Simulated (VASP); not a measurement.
# YPd3 (Pm-3m) in VASP: a series of runs

Runs on YPd3. Level: PBEsol. Tasks: single point, relaxation of volume and atoms at fixed shape.

All numbers are computed with VASP 6.6.1; they aren't measurements. Logs are shortened: lines on timing, memory, paths and dates and some standing lists are left out, and cuts for length are marked.

## Step 1: The cell of the first run

It takes space group Pm-3m (No. 221, cubic). The conventional cell has a = 4.057 Å, b = 4.057 Å, c = 4.057 Å, α = 90.00°, β = 90.00°, γ = 90.00°. Y (site symmetry m-3m) has 12 Pd at 2.87 Å within 3.8 Å. Within 3.8 Å of Pd (site symmetry 4/mmm) lie 4 Y at 2.87 Å and 8 Pd at 2.87 Å.

## Step 2: Single point, PBEsol

Input file INCAR:

```
SYSTEM = YPd3
PREC     = Accurate       ! precision mode
ENCUT    = 520            ! plane-wave cutoff, eV
EDIFF    = 1E-6           ! SCF threshold, eV
ISMEAR   = 1              ! smearing method
SIGMA    = 0.1            ! smearing width, eV
LREAL    = .FALSE.        ! projectors in reciprocal space
LASPH    = .TRUE.         ! aspherical terms in the spheres
NELM     = 60             ! most SCF steps
ALGO     = Normal         ! electronic algorithm
ISIF     = 2              ! what is computed and relaxed
LWAVE    = .FALSE.        ! write WAVECAR
LCHARG   = .FALSE.        ! write CHGCAR
GGA      = PS             ! functional
NBANDS   = 28             ! bands
```

Input file KPOINTS:

```
Automatic mesh
0
G
  10 10 10
  0 0 0
```

Input file POSCAR:

```
YPd3
1.0
    4.0571220805      0.0000000000      0.0000000000
    0.0000000000      4.0571220805      0.0000000000
    0.0000000000      0.0000000000      4.0571220805
Y Pd
1 3
Direct
    0.0000000000      0.0000000000      0.0000000000
    0.0000000000      0.5000000000      0.5000000000
    0.5000000000      0.0000000000      0.5000000000
    0.5000000000      0.5000000000      0.0000000000
```

Potentials or basis: VASP PAW PBE potentials, release 64 (Y_sv, Pd).

The run is started by

```console
> cat potpaw_PBE.64/Y_sv/POTCAR potpaw_PBE.64/Pd/POTCAR > POTCAR
> mpirun -np 1 vasp_std > vasp.out
```

OUTCAR:

```text
SYSTEM = YPd3
   PREC = Accurate
   ENCUT = 520
   EDIFF = 1E-6
   ISMEAR = 1
   LREAL = .FALSE.
   LASPH = .TRUE.
   NELM = 60
   ISIF = 2
   GGA = PS

 ion  position               nearest neighbor table
   1  0.000  0.000  0.000-   2 2.87   3 2.87   4 2.87   2 2.87   3 2.87   2 2.87   4 2.87   2 2.87
                             3 2.87   4 2.87   3 2.87   4 2.87
   2  0.000  0.500  0.500-   1 2.87   3 2.87   4 2.87   1 2.87   4 2.87   1 2.87   3 2.87   1 2.87
                             3 2.87   4 2.87   4 2.87   3 2.87
   3  0.500  0.000  0.500-   1 2.87   2 2.87   4 2.87   1 2.87   4 2.87   2 2.87   4 2.87   4 2.87
                             1 2.87   2 2.87   1 2.87   2 2.87
   4  0.500  0.500  0.000-   1 2.87   2 2.87   3 2.87   2 2.87   3 2.87   1 2.87   3 2.87   3 2.87
                             1 2.87   2 2.87   2 2.87   1 2.87

  LATTYP: Found a simple cubic cell.
 ALAT       =     4.0571220805

  Lattice vectors:

 A1 = (   4.0571220805,   0.0000000000,   0.0000000000)
 A2 = (   0.0000000000,   4.0571220805,   0.0000000000)
 A3 = (   0.0000000000,   0.0000000000,   4.0571220805)

Analysis of symmetry for initial positions (statically):
=====================================================================
 Subroutine PRICEL returns:
 Original cell was already a primitive cell.

 Routine SETGRP: Setting up the symmetry group for a
 simple cubic supercell.

 Subroutine GETGRP returns: Found 48 space group operations
 (whereof 48 operations were pure point group operations)
 out of a pool of 48 trial point group operations.

The static configuration has the point symmetry O_h .

Analysis of symmetry for dynamics (positions and initial velocities):
=====================================================================
 Subroutine PRICEL returns:
 Original cell was already a primitive cell.

 Routine SETGRP: Setting up the symmetry group for a
 simple cubic supercell.

 Subroutine GETGRP returns: Found 48 space group operations
 (whereof 48 operations were pure point group operations)
 out of a pool of 48 trial point group operations.

The dynamic configuration has the point symmetry O_h .

 Subroutine INISYM returns: Found 48 space group operations
 (whereof 48 operations are pure point group operations),
 and found     1 'primitive' translations

----------------------------------------------------------------------------------------

                                     Primitive cell

  volume of cell :      66.7812

  direct lattice vectors                    reciprocal lattice vectors
     4.057122081  0.000000000  0.000000000     0.246480135  0.000000000  0.000000000
     0.000000000  4.057122081  0.000000000     0.000000000  0.246480135  0.000000000
     0.000000000  0.000000000  4.057122081     0.000000000  0.000000000  0.246480135

  length of vectors
     4.057122081  4.057122081  4.057122081     0.246480135  0.246480135  0.246480135

  position of ions in fractional coordinates (direct lattice)
     0.000000000  0.000000000  0.000000000
     0.000000000  0.500000000  0.500000000
     0.500000000  0.000000000  0.500000000
     0.500000000  0.500000000  0.000000000

  ion indices of the primitive-cell ions
   primitive index   ion index
                 1           1
                 2           2
                 3           3
                 4           4

----------------------------------------------------------------------------------------

 KPOINTS: Automatic mesh

Automatic generation of k-mesh.
 Grid dimensions read from file:
 generate k-points for:   10   10   10

 Generating k-lattice:

  Cartesian coordinates                     Fractional coordinates (reciprocal lattice)
     0.024648014  0.000000000  0.000000000     0.100000000  0.000000000  0.000000000
     0.000000000  0.024648014  0.000000000     0.000000000  0.100000000  0.000000000
     0.000000000  0.000000000  0.024648014     0.000000000  0.000000000  0.100000000

  Length of vectors
     0.024648014  0.024648014  0.024648014

  Shift w.r.t. Gamma in fractional coordinates (k-lattice)
     0.000000000  0.000000000  0.000000000

 Subroutine IBZKPT returns following result:
 ===========================================

 Found     56 irreducible k-points:

 Following reciprocal coordinates:
            Coordinates               Weight
  0.000000  0.000000  0.000000      1.000000
  0.100000  0.000000  0.000000      6.000000
  0.200000  0.000000  0.000000      6.000000
  0.300000  0.000000  0.000000      6.000000
  0.400000  0.000000  0.000000      6.000000
  0.500000  0.000000  0.000000      3.000000
[... 16 lines left out ...]
  0.200000  0.100000  0.100000     24.000000
  0.300000  0.100000  0.100000     24.000000
 [... further k-points ...]
   k-points           NKPTS =     56   k-points in BZ     NKDIM =     56   number of bands    NBANDS=     28
   number of dos      NEDOS =    301   number of ions     NIONS =      4
   total plane-waves  NPLWV =  27000
   dimension x,y,z NGX =    30 NGY =   30 NGZ =   30
   dimension x,y,z NGXF=    60 NGYF=   60 NGZF=   60
   ions per type =               1   3
   NGX,Y,Z   is equivalent  to a cutoff of  12.29, 12.29, 12.29 a.u.
   NGXF,Y,Z  is equivalent  to a cutoff of  24.59, 24.59, 24.59 a.u.
 SYSTEM =  YPd3
   PREC   = accura    normal or accurate (medium, high low for compatibility)
   ISTART =      0    job   : 0-new  1-cont  2-samecut
   ICHARG =      2    charge: 1-file 2-atom 10-const
   ISPIN  =      1    spin polarized calculation?
   LNONCOLLINEAR =      F non collinear calculations
   LSORBIT =      F    spin-orbit coupling
   LASPH  =      T    aspherical Exc in radial PAW
   ENCUT  =  520.0 eV  38.22 Ry    6.18 a.u.   7.54  7.54  7.54*2*pi/ulx,y,z
   NELM   =     60;   NELMIN=  2; NELMDL= -5     # of ELM steps
   EDIFF  = 0.1E-05   stopping-criterion for ELM
   LREAL  =      F    real-space projection
   EDIFFG = 0.1E-04   stopping-criterion for IOM
   NSW    =      0    number of steps for IOM
   IBRION =     -1    ionic relax: 0-MD 1-quasi-New 2-CG
   NFREE  =      0    steps in history (QN), initial steepest desc. (CG)
   ISIF   =      2    stress and relaxation
   ISYM   =      2    0-nonsym 1-usesym 2-fastsym
   POTIM  = 0.5000    time-step for ionic-motion
   TEBEG  =    0.0;   TEEND  =   0.0 temperature during run
   PSTRESS=    0.0 pullay stress
   NELECT =      41.0000    total number of electrons
   NUPDOWN=      -1.0000    fix difference up-down
   EMIN   =  10.00;   EMAX   =-10.00  energy-range for DOS
   EFERMI =   0.00;   METHOD = LEGACY
   ISMEAR =     1;   SIGMA  =   0.10  broadening in eV -4-tet -1-fermi 0-gaus
   EFERMI_NEDOS =   21; number of points for ismear=-14 and -15
   IALGO  =     38    algorithm
   IMIX   =      4    mixing-type and parameters
     AMIX     =   0.40;   BMIX     =  1.00
     AMIX_MAG =   1.60;   BMIX_MAG =  1.00
  volume/ion in A,a.u.               =      16.70       112.67
  Fermi-wavevector in a.u.,A,eV,Ry     =   1.391398  2.629361 26.340721  1.935988
  Thomas-Fermi vector in A             =   2.515241
   LORBIT       =      0    0 simple, 1 ext, 2 COOP (PROOUT), +10 PAW based schemes
   GGA     = PS    functional components
   LHFCALC =     F    Hartree Fock is set to
   AEXX    =    0.0000 exact exchange contribution
   IVDW    =     0    specifies the selected vdW correction
   LEPSILON=     F    determine dielectric tensor
   LRPA    =     F    only Hartree local field effects (RPA)
 non-spin polarized calculation
 Methfessel and Paxton  Order N= 1 SIGMA  =   0.10
  energy-cutoff  :      520.00
  volume of cell :       66.78
 maximum number of plane-waves:      1856
   NGX = 15   NGY = 15   NGZ = 15

 number of electron      40.9999992 magnetization

 Free energy of the ion-electron system (eV)
  ---------------------------------------------------
  ext. energy  EPLUGINS =         0.00000000
  ---------------------------------------------------
  free energy    TOTEN  =       -28.16271408 eV

  energy without entropy =      -28.16371757  energy(sigma->0) =      -28.16304858

 E-fermi :   7.8277     XC(G=0): -12.6083

 val. band max:        7.8040723889   @ k =   0.5000   0.5000   0.2000
 cond. band min:       7.8723588758   @ k =   0.0000   0.0000   0.0000
 fundamental gap:      0.0682864869
 Fermi energy:         7.8276806369

 k-point     1 :       0.0000    0.0000    0.0000
  band No.  band energies     occupation
      1     -33.6362      2.00000
      2     -13.7168      2.00000
      3     -13.7168      2.00000
      4     -13.7168      2.00000
      5       1.4647      2.00000
      6       3.0029      2.00000
[... 20 lines left out ...]
     27      13.9596      0.00000
     28      13.9596      0.00000

 k-point     2 :       0.1000    0.0000    0.0000
  band No.  band energies     occupation
      1     -33.6354      2.00000
      2     -13.7322      2.00000
      3     -13.7184      2.00000
      4     -13.7184      2.00000
      5       1.5909      2.00000
      6       3.0753      2.00000
[... 20 lines left out ...]
     27      14.0699      0.00000
     28      14.0699      0.00000

 k-point     3 :       0.2000    0.0000    0.0000
  band No.  band energies     occupation
      1     -33.6333      2.00000
      2     -13.7722      2.00000
      3     -13.7225      2.00000
      4     -13.7225      2.00000
      5       1.9551      2.00000
      6       3.2696      2.00000
[... 20 lines left out ...]
     27      14.5358      0.00000
     28      14.5358      0.00000

 k-point     4 :       0.3000    0.0000    0.0000
  band No.  band energies     occupation
      1     -33.6308      2.00000
      2     -13.8209      2.00000
      3     -13.7277      2.00000
      4     -13.7277      2.00000
      5       2.5102      2.00000
      6       3.5217      2.00000
[... 578 lines left out ...]
     27      13.9263      0.00000
     28      14.6245      0.00000

 k-point    23 :       0.2000    0.1000    0.1000
  band No.  band energies     occupation
      1     -33.6320      2.00000
      2     -13.7747      2.00000
      3     -13.7385      2.00000
      4     -13.7328      2.00000
      5       2.1754      2.00000
      6       3.4078      2.00000
[... 20 lines left out ...]
     27      14.6146      0.00000
     28      14.9693      0.00000

 k-point    24 :       0.3000    0.1000    0.1000
  band No.  band energies     occupation
      1     -33.6297      2.00000
      2     -13.8187      2.00000
      3     -13.7435      2.00000
      4     -13.7363      2.00000
      5       2.6973      2.00000
      6       3.6533      2.00000
[... 20 lines left out ...]
     27      15.4191      0.00000
     28      15.4803      0.00000

 [... further k-points ...]

------------------------ aborting loop because EDIFF is reached ----------------------------------------

  FORCE on cell =-STRESS in cart. coord.  units (eV):
  Direction    XX          YY          ZZ          XY          YZ          ZX
  --------------------------------------------------------------------------------------
  -------------------------------------------------------------------------------------
  Total       -0.0690086     -0.0690086     -0.0690086      0.0000000      0.0000000      0.0000000
  in kB       -1.6556169     -1.6556169     -1.6556169      0.0000000      0.0000000      0.0000000
  external PRESSURE =      -1.6556169 kB  Pullay stress =       0.0000000 kB

 VOLUME and BASIS-vectors are now :
 -----------------------------------------------------------------------------
  energy-cutoff  :      520.00
  volume of cell :       66.78
      direct lattice vectors                 reciprocal lattice vectors
     4.057122081  0.000000000  0.000000000     0.246480135  0.000000000  0.000000000
     0.000000000  4.057122081  0.000000000     0.000000000  0.246480135  0.000000000
     0.000000000  0.000000000  4.057122081     0.000000000  0.000000000  0.246480135

 POSITION                                       TOTAL-FORCE (eV/Angst)
 -----------------------------------------------------------------------------------
      0.00000      0.00000      0.00000         0.000000      0.000000      0.000000
      0.00000      2.02856      2.02856         0.000000      0.000000      0.000000
      2.02856      0.00000      2.02856         0.000000      0.000000      0.000000
      2.02856      2.02856      0.00000         0.000000      0.000000      0.000000
 -----------------------------------------------------------------------------------
    total drift:                                0.000000      0.000000     -0.000000

  FREE ENERGIE OF THE ION-ELECTRON SYSTEM (eV)
  ---------------------------------------------------
  free  energy   TOTEN  =       -28.1627140802 eV

  energy  without entropy=      -28.1637175739  energy(sigma->0) =      -28.16304858
```

It took 94 s on 1 thread of Intel Xeon 6975P-C (Granite Rapids), shared host; peak memory 0.25 GiB.

Results:

- Free energy: -28.1627 eV
- Pressure: -0.2 GPa
- Band gap on the k mesh: zero (an odd number of electrons rules out a gap without spin polarisation)

Caveat: the PAW data sets were made with another functional, which shifts forces and pressure a little.

## Step 3: Relaxation of volume and atoms at fixed shape, PBEsol

This run uses another cell than the first one, of 16.83 Å³/atom.

Input file INCAR:

```
SYSTEM = YPd3
PREC = Accurate
ENCUT = 600
EDIFF = 1E-7
ISMEAR = 1
SIGMA = 0.1
LREAL = .False.
LASPH = .True.
NELM = 60
ALGO = Normal
ISIF = 8
LWAVE = .False.
LCHARG = .False.
GGA = PS
IBRION = 2
NSW = 50
EDIFFG = -0.01
```

Input file KPOINTS:

```
regular mesh
0
Gamma
  10 10 10
  0 0 0
```

Input file POSCAR:

```
YPd3
1.0
    4.0680000000      0.0000000000      0.0000000000
    0.0000000000      4.0680000000      0.0000000000
    0.0000000000      0.0000000000      4.0680000000
Y Pd
1 3
Direct
    0.0000000000      0.0000000000      0.0000000000
    0.0000000000      0.5000000000      0.5000000000
    0.5000000000      0.0000000000      0.5000000000
    0.5000000000      0.5000000000      0.0000000000
```

Potentials or basis: VASP PAW PBE potentials, release 64 (Y_sv, Pd).

The run is started by

```console
> cat potpaw_PBE.64/Y_sv/POTCAR potpaw_PBE.64/Pd/POTCAR > POTCAR
> mpirun -np 1 vasp_std > vasp.out
```

It took 4.3 min on 1 thread of Intel Xeon 6975P-C (Granite Rapids), shared host; peak memory 0.27 GiB.

It converged, with:

- Free energy: -28.1636 eV
- Relaxed volume: 16.68 Å³/atom
- Relaxed cell: a = 4.056 Å, b = 4.056 Å, c = 4.056 Å, α = 90.00°, β = 90.00°, γ = 90.00°
- Space group after relaxing (to 0.1 Å): Pm-3m (No. 221)
- Energy gained by relaxing: 0.6 meV/atom
- Ionic steps: 3
- Pressure after relaxing: 0.0 GPa
- Band gap on the k mesh: zero (an odd number of electrons rules out a gap without spin polarisation)

Step by step:
| step | energy change (eV) | largest force (eV/Å) | pressure (GPa) | volume (Å³) |
| --- | --- | --- | --- | --- |
| 1 | 0.0000 | 0.0000 | -1.30 | 67.32 |
| 2 | 0.0010 | 0.0000 | 1.63 | 66.00 |
| 3 | -0.0025 | 0.0000 | 0.00 | 66.71 |

Final structure:
```xyz
4
Lattice="4.0556 0.0000 0.0000 0.0000 4.0556 0.0000 0.0000 0.0000 4.0556" Properties=species:S:1:pos:R:3 pbc="T T T"
Y     0.0000    0.0000    0.0000
Pd    0.0000    2.0278    2.0278
Pd    2.0278    0.0000    2.0278
Pd    2.0278    2.0278    0.0000
```

Levels at points of the mesh, in eV from the Fermi level:
```csv
k point,band 16,band 17,band 18,band 19,band 20,band 21,band 22,band 23,band 24
"(0.00, 0.00, 0.00)",-0.94,-0.42,0.05,0.05,0.05,3.65,3.65,3.65,3.81
"(0.50, 0.00, 0.00)",-1.61,-1.61,-1.57,-1.42,-0.80,0.05,2.33,2.33,3.01
"(0.50, 0.50, 0.00)",-2.02,-1.78,-1.78,-1.57,-1.27,-0.76,2.15,2.15,3.15
"(0.50, 0.50, 0.50)",-1.92,-0.29,-0.29,-0.29,0.76,1.90,1.90,1.90,2.84
```

Caveat: the PAW data sets were made with another functional, which shifts forces and pressure a little.

The gap in the log of VASP goes by the Fermi energy; the results here count the filled bands.